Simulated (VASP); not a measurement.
# InNi2SbO6 (R3) in VASP: electric field gradients with PBEsol+U

Aim: the electric field gradients of InNi2SbO6 with PBEsol+U.

All numbers are computed with VASP 6.6.1; they aren't measurements. Logs are shortened: lines on timing, memory, paths and dates and some standing lists are left out, and cuts for length are marked.

**1. The cell of the first run**

Symmetry: R3, No. 146, trigonal system. The conventional cell has a = 5.286 Å, b = 5.286 Å, c = 14.240 Å, α = 90.00°, β = 90.00°, γ = 120.00°. In (site symmetry 3) has 6 O at 2.13 to 2.29 Å within 2.8 Å. Within 2.7 Å of Ni (site symmetry 3) lie 6 O at 2.05 to 2.15 Å. Within 2.9 Å of Ni (site symmetry 3) lie 6 O at 2.08 to 2.16 Å and 1 Sb at 2.89 Å. Sb (site symmetry 3) has 6 O at 2.00 to 2.06 Å within 2.7 Å. Within 3.3 Å of O (site symmetry 1) lie 1 Sb at 2.00 Å and 2 Ni at 2.08 to 2.15 Å and 1 In at 2.29 Å and 12 O at 2.75 to 3.22 Å. Within 2.8 Å of O (site symmetry 1) lie 2 Ni at 2.05 to 2.16 Å and 1 Sb at 2.06 Å and 1 In at 2.13 Å and 3 O at 2.66 to 2.75 Å.

**2. Electric field gradients, PBEsol+U, collinear spin, ferromagnetic start**

The input, INCAR:

```
PREC = Accurate
ENCUT = 520
EDIFF = 1E-8
ISMEAR = -1
SIGMA = 0.02
LREAL = F
LASPH = T
NELM = 200
ALGO = Normal
ISIF = 2
LWAVE = F
LCHARG = F
ISPIN = 2
MAGMOM = 0 2 2 0 0 0 0 0 0 0
LORBIT = 11
LMAXMIX = 4
LDAU = T
LDAUTYPE = 2
LDAUL = -1 2 -1 -1
LDAUU = 0 6.2 0 0
LDAUJ = 0 0 0 0
LDAUPRINT = 1
GGA = PS
LEFG = T
NBANDS = 52
GGA_COMPAT = F
```

The input, KPOINTS:

```
Automatic mesh
0
Gamma
  3 3 3
```

The input, POSCAR:

```
InNi2SbO6
1.0
    2.6431540372      1.5260256949      4.7466677741
   -2.6431540372      1.5260256949      4.7466677741
    0.0000000000     -3.0520513898      4.7466677741
In Ni Sb O
1 2 1 6
Direct
    0.2056830000      0.2056830000      0.2056830000
    0.9983680000      0.9983680000      0.9983680000
    0.4931743300      0.4931743300      0.4931743300
    0.6959510000      0.6959510000      0.6959510000
    0.7864580000      0.0838620000      0.4128670000
    0.0838620000      0.4128670000      0.7864580000
    0.4128670000      0.7864580000      0.0838620000
    0.3021400000      0.8828500000      0.6150450000
    0.8828500000      0.6150450000      0.3021400000
    0.6150450000      0.3021400000      0.8828500000
```

Potentials or basis: VASP PAW PBE potentials, release 64 (In_d, Ni, Sb, O).

Run with:

```console
> cat potpaw_PBE.64/In_d/POTCAR potpaw_PBE.64/Ni/POTCAR potpaw_PBE.64/Sb/POTCAR potpaw_PBE.64/O/POTCAR > POTCAR
> mpirun -np 1 vasp_std > vasp.out
```

OUTCAR:

```text
PREC = Accurate
   ENCUT = 520
   EDIFF = 1E-8
   ISMEAR = -1
   LREAL = F
   LASPH = T
   NELM = 200
   ISIF = 2
   ISPIN = 2
   LORBIT = 11
   GGA = PS

 ion  position               nearest neighbor table
   1  0.206  0.206  0.206-   9 2.13   8 2.13  10 2.13   7 2.29   6 2.29   5 2.29   2 2.95   3 3.12
                             3 3.12   3 3.12   2 3.54   2 3.54   2 3.54   4 3.78   4 3.78   4 3.78
   2  0.998  0.998  0.998-  10 2.05   8 2.05   9 2.05   7 2.15   6 2.15   5 2.15   1 2.95   4 3.08
                             4 3.08   4 3.08   1 3.54   1 3.54   1 3.54
   3  0.493  0.493  0.493-   5 2.08   7 2.08   6 2.08   8 2.16  10 2.16   9 2.16   4 2.89   1 3.12
                             1 3.12   1 3.12
   4  0.696  0.696  0.696-   6 2.00   7 2.00   5 2.00   8 2.06  10 2.06   9 2.06   3 2.89   2 3.08
                             2 3.08   2 3.08   1 3.78   1 3.78   1 3.78
   5  0.786  0.084  0.413-   4 2.00   3 2.08   2 2.15   1 2.29
   6  0.084  0.413  0.786-   4 2.00   3 2.08   2 2.15   1 2.29
   7  0.413  0.786  0.084-   4 2.00   3 2.08   2 2.15   1 2.29
   8  0.302  0.883  0.615-   2 2.05   4 2.06   1 2.13   3 2.16
   9  0.883  0.615  0.302-   2 2.05   4 2.06   1 2.13   3 2.16
  10  0.615  0.302  0.883-   2 2.05   4 2.06   1 2.13   3 2.16

  LATTYP: Found a trigonal (rhomboedric) cell.
 ALAT       =     5.6432147437
 COS(alpha) =     0.5612452927

  Lattice vectors:

 A1 = (   2.6431540372,   1.5260256949,   4.7466677741)
 A2 = (  -2.6431540372,   1.5260256949,   4.7466677741)
 A3 = (   0.0000000000,  -3.0520513898,   4.7466677741)

Analysis of symmetry for initial positions (statically):
=====================================================================
 Subroutine PRICEL returns:
 Original cell was already a primitive cell.

 Routine SETGRP: Setting up the symmetry group for a
 trigonal (rhombohedral) supercell.

 Subroutine GETGRP returns: Found  3 space group operations
 (whereof  3 operations were pure point group operations)
 out of a pool of 12 trial point group operations.

The static configuration has the point symmetry C_3 .

Analysis of symmetry for dynamics (positions and initial velocities):
=====================================================================
 Subroutine PRICEL returns:
 Original cell was already a primitive cell.

 Routine SETGRP: Setting up the symmetry group for a
 trigonal (rhombohedral) supercell.

 Subroutine GETGRP returns: Found  3 space group operations
 (whereof  3 operations were pure point group operations)
 out of a pool of 12 trial point group operations.

The dynamic configuration has the point symmetry C_3 .

Analysis of structural, dynamic, and magnetic symmetry:
=====================================================================
 Subroutine PRICEL returns:
 Original cell was already a primitive cell.

 Routine SETGRP: Setting up the symmetry group for a
 trigonal (rhombohedral) supercell.

 Subroutine GETGRP returns: Found  3 space group operations
 (whereof  3 operations were pure point group operations)
 out of a pool of 12 trial point group operations.

The overall configuration has the point symmetry C_3 .

 Subroutine INISYM returns: Found  3 space group operations
 (whereof  3 operations are pure point group operations),
 and found     1 'primitive' translations

----------------------------------------------------------------------------------------

                                     Primitive cell

  volume of cell :     114.8747

  direct lattice vectors                    reciprocal lattice vectors
     2.643154037  1.526025695  4.746667774     0.189167938  0.109216160  0.070224703
    -2.643154037  1.526025695  4.746667774    -0.189167938  0.109216160  0.070224703
     0.000000000 -3.052051390  4.746667774     0.000000000 -0.218432320  0.070224703

  length of vectors
     5.643214744  5.643214744  5.643214744     0.229443212  0.229443212  0.229443212

  position of ions in fractional coordinates (direct lattice)
     0.205683000  0.205683000  0.205683000
[... 205 lines left out ...]
      2     -11.8107      1.00000
      3     -11.7864      1.00000
      4     -11.7864      1.00000
      5     -11.4880      1.00000
      6     -11.4880      1.00000
[... 301 lines left out ...]
     48      15.4998      0.00000
     49      15.7047      0.00000
 Fermi energy:         5.7539441401

 spin component 2

 k-point     1 :       0.0000    0.0000    0.0000
  band No.  band energies     occupation
      1     -13.4816      1.00000
      2     -11.6978      1.00000
      3     -11.5902      1.00000
      4     -11.5902      1.00000
      5     -11.3218      1.00000
      6     -11.3218      1.00000
[... 301 lines left out ...]
     48      15.7053      0.00000
     49      15.8359      0.00000
 [bands above 49 left out]

------------------------ aborting loop because EDIFF is reached ----------------------------------------

  FORCE on cell =-STRESS in cart. coord.  units (eV):
  Direction    XX          YY          ZZ          XY          YZ          ZX
  --------------------------------------------------------------------------------------
  -------------------------------------------------------------------------------------
  Total       -5.7738086     -5.7738086     -5.6717483     -0.0004609      0.0000000      0.0000000
  in kB      -80.5283048    -80.5283048    -79.1048529     -0.0064289      0.0000000      0.0000000
  external PRESSURE =     -80.0538208 kB  Pullay stress =       0.0000000 kB

 VOLUME and BASIS-vectors are now :
 -----------------------------------------------------------------------------
  energy-cutoff  :      520.00
  volume of cell :      114.87
      direct lattice vectors                 reciprocal lattice vectors
     2.643154037  1.526025695  4.746667774     0.189167938  0.109216160  0.070224703
    -2.643154037  1.526025695  4.746667774    -0.189167938  0.109216160  0.070224703
     0.000000000 -3.052051390  4.746667774     0.000000000 -0.218432320  0.070224703

 POSITION                                       TOTAL-FORCE (eV/Angst)
 -----------------------------------------------------------------------------------
      0.00000      0.00000      2.92893         0.000000     -0.000000     -0.071771
      0.00000      0.00000     14.21676         0.000000     -0.000000      0.022267
      0.00000      0.00000      7.02280         0.000000     -0.000000      0.055422
      0.00000      0.00000      9.91034         0.000000      0.000000     -0.123764
      1.85707      0.06804      6.09086        -0.068977      0.135161      0.004534
     -0.86961     -1.64229      6.09086         0.151541     -0.007845      0.004534
     -0.98746      1.57425      6.09086        -0.082565     -0.127316      0.004534
     -1.53491     -0.06882      8.54417         0.027888     -0.094235      0.034748
      0.70785      1.36368      8.54417        -0.095554      0.022966      0.034748
      0.82706     -1.29486      8.54417         0.067666      0.071269      0.034748
 -----------------------------------------------------------------------------------
    total drift:                               -0.000000      0.000000     -0.000193

  FREE ENERGIE OF THE ION-ELECTRON SYSTEM (eV)
  ---------------------------------------------------
  free  energy   TOTEN  =       -59.8327202652 eV

  energy  without entropy=      -59.8327202652  energy(sigma->0) =      -59.83272027

 Electric field gradients (V/A^2)
---------------------------------------------------------------------
 ion       V_xx      V_yy      V_zz      V_xy      V_xz      V_yz
---------------------------------------------------------------------
   1     -21.658   -21.658    43.316    -0.000    -0.000    -0.000
   2       0.501     0.501    -1.002    -0.000    -0.000     0.000
   3      -0.254    -0.254     0.507     0.000     0.000     0.000
   4      -7.885    -7.885    15.770    -0.000     0.000    -0.000
   5     -17.603    46.507   -28.904   -26.738   -34.510    51.331
   6      53.635   -24.731   -28.904   -14.392    61.709     4.221
   7       7.324    21.580   -28.904    41.130   -27.199   -55.552
   8      14.499   -23.256     8.757    -3.924    44.498   -29.032
   9     -10.419     1.662     8.757    18.311   -47.392   -24.020
  10     -17.216     8.459     8.757   -14.387     2.894    53.053
---------------------------------------------------------------------

 Electric field gradients after diagonalization (V/A^2)
 (convention: |V_zz| > |V_xx| > |V_yy|)
----------------------------------------------------------------------
 ion       V_xx      V_yy      V_zz     asymmetry (V_yy - V_xx)/ V_zz
----------------------------------------------------------------------
   1     -21.658   -21.658    43.316       0.000
   2       0.501     0.501    -1.002       0.000
   3      -0.254    -0.254     0.507       0.000
   4      -7.885    -7.885    15.770       0.000
   5     -64.687   -22.943    87.630       0.476
   6     -64.687   -22.943    87.630       0.476
   7     -64.687   -22.943    87.630       0.476
   8     -49.209   -13.291    62.500       0.575
   9     -49.209   -13.291    62.500       0.575
  10     -49.209   -13.291    62.500       0.575
----------------------------------------------------------------------

           NMR quadrupolar parameters

 Cq : quadrupolar parameter    Cq=e*Q*V_zz/h
 eta: asymmetry parameters     (V_yy - V_xx)/ V_zz
 Q  : nuclear electric quadrupole moment in mb (millibarn)
----------------------------------------------------------------------
 ion       Cq(MHz)       eta       Q (mb)
----------------------------------------------------------------------
   1       0.105       0.000       1.000
   2      -0.002       0.000       1.000
   3       0.001       0.000       1.000
   4       0.038       0.000       1.000
   5       0.212       0.476       1.000
   6       0.212       0.476       1.000
   7       0.212       0.476       1.000
   8       0.151       0.575       1.000
   9       0.151       0.575       1.000
  10       0.151       0.575       1.000
----------------------------------------------------------------------

 total charge

# of ion       s       p       d       tot
------------------------------------------
    1        0.633   0.617  10.052  11.303
    2        0.342   0.420   8.206   8.969
    3        0.330   0.393   8.180   8.904
    4        0.953   1.027   0.259   2.239
    5        1.559   3.426   0.000   4.984
    6        1.559   3.426   0.000   4.984
    7        1.559   3.426   0.000   4.984
    8        1.558   3.441   0.000   4.999
    9        1.558   3.441   0.000   4.999
   10        1.558   3.441   0.000   4.999
--------------------------------------------------
tot         11.609  23.057  26.698  61.365

 magnetization (x)

# of ion       s       p       d       tot
------------------------------------------
    1       -0.001   0.001   0.000  -0.000
    2        0.007   0.008   1.780   1.795
    3        0.007   0.008   1.784   1.799
    4       -0.001   0.002   0.001   0.001
    5        0.006   0.054   0.000   0.060
    6        0.006   0.054   0.000   0.060
    7        0.006   0.054   0.000   0.060
    8        0.006   0.059   0.000   0.065
    9        0.006   0.059   0.000   0.065
   10        0.006   0.059   0.000   0.065
--------------------------------------------------
tot          0.049   0.356   3.565   3.970
```

Run time: 6.1 min. Hardware: 1 thread of Intel Xeon 8259CL, shared host; peak memory 0.36 GiB.

Results:

- Free energy: -59.8327 eV
- Pressure: -8.0 GPa
- Largest force: 0.152 eV/Å
- Band gap on the k mesh: 1.28 eV
- Net moment: 4.00 μB per cell
- Site moments: In -0.00; Ni +1.79, +1.80; Sb +0.00; O +0.06, +0.07 (each value once) μB
- Largest electric field gradient by atom: In +43.3; Ni -1.0, +0.5; Sb +15.8; O +87.6, +62.5 (each value once) V/Å²
- Valence electrons inside the program's atomic spheres: In 11.30; Ni 8.97, 8.90; Sb 2.24; O 4.98, 5.00 (each value once)

Forces in eV/Å, atoms in the order of the input:
```
In   0.000  0.000 -0.072
Ni   0.000  0.000  0.022
Ni   0.000  0.000  0.055
Sb   0.000  0.000 -0.124
O   -0.069  0.135  0.005
O    0.152 -0.008  0.005
O   -0.083 -0.127  0.005
O    0.028 -0.094  0.035
O   -0.096  0.023  0.035
O    0.068  0.071  0.035
```

Stress tensor (GPa, compression positive):
```
-8.05  0.00  0.00
 0.00 -8.05  0.00
 0.00  0.00 -7.91
```

Levels at points of the mesh, in eV from the valence-band top:
Spin up:
| k point | band 35 | band 36 | band 37 | band 38 | band 39 | band 40 | band 41 | band 42 | band 43 | band 44 |
| --- | --- | --- | --- | --- | --- | --- | --- | --- | --- | --- |
| (0.00, 0.00, 0.00) | -0.95 | -0.74 | -0.74 | 0.00 | 0.00 | 1.29 | 5.16 | 6.90 | 7.91 | 7.91 |
Spin down:
| k point | band 32 | band 33 | band 34 | band 35 | band 36 | band 37 | band 38 | band 39 |
| --- | --- | --- | --- | --- | --- | --- | --- | --- |
| (0.00, 0.00, 0.00) | -1.08 | -0.74 | -0.67 | -0.67 | 1.38 | 3.67 | 3.67 | 4.48 |

Electric field gradients, principal values (V/Å²):
```tsv
atom	least	middle	greatest (by size)
1 In	-21.658	-21.658	43.316
2 Ni	0.501	0.501	-1.002
3 Ni	-0.254	-0.254	0.507
4 Sb	-7.885	-7.885	15.770
5 O	-22.943	-64.687	87.630
6 O	-22.943	-64.687	87.630
7 O	-22.943	-64.687	87.630
8 O	-13.291	-49.209	62.500
9 O	-13.291	-49.209	62.500
10 O	-13.291	-49.209	62.500
```

Eigenvalues of the final occupation matrices:
```tsv
site	spin	trace	eigenvalues
site 2 d	1	5.01	0.98 0.98 0.98 1.03 1.03
site 2 d	2	3.23	0.15 0.15 0.98 0.98 0.98
site 3 d	1	5.00	0.98 0.98 0.98 1.03 1.03
site 3 d	2	3.21	0.14 0.14 0.98 0.98 0.98
```

Caveat: the k points lie up to 0.48 Å⁻¹ apart; without QUAD_EFG the Cq values of the log hold for a quadrupole moment of 1 mb, not for the nuclei; the PAW data sets were made with another functional, which shifts forces and pressure a little; spin-orbit coupling is left out, which moves the levels of the heavy elements.
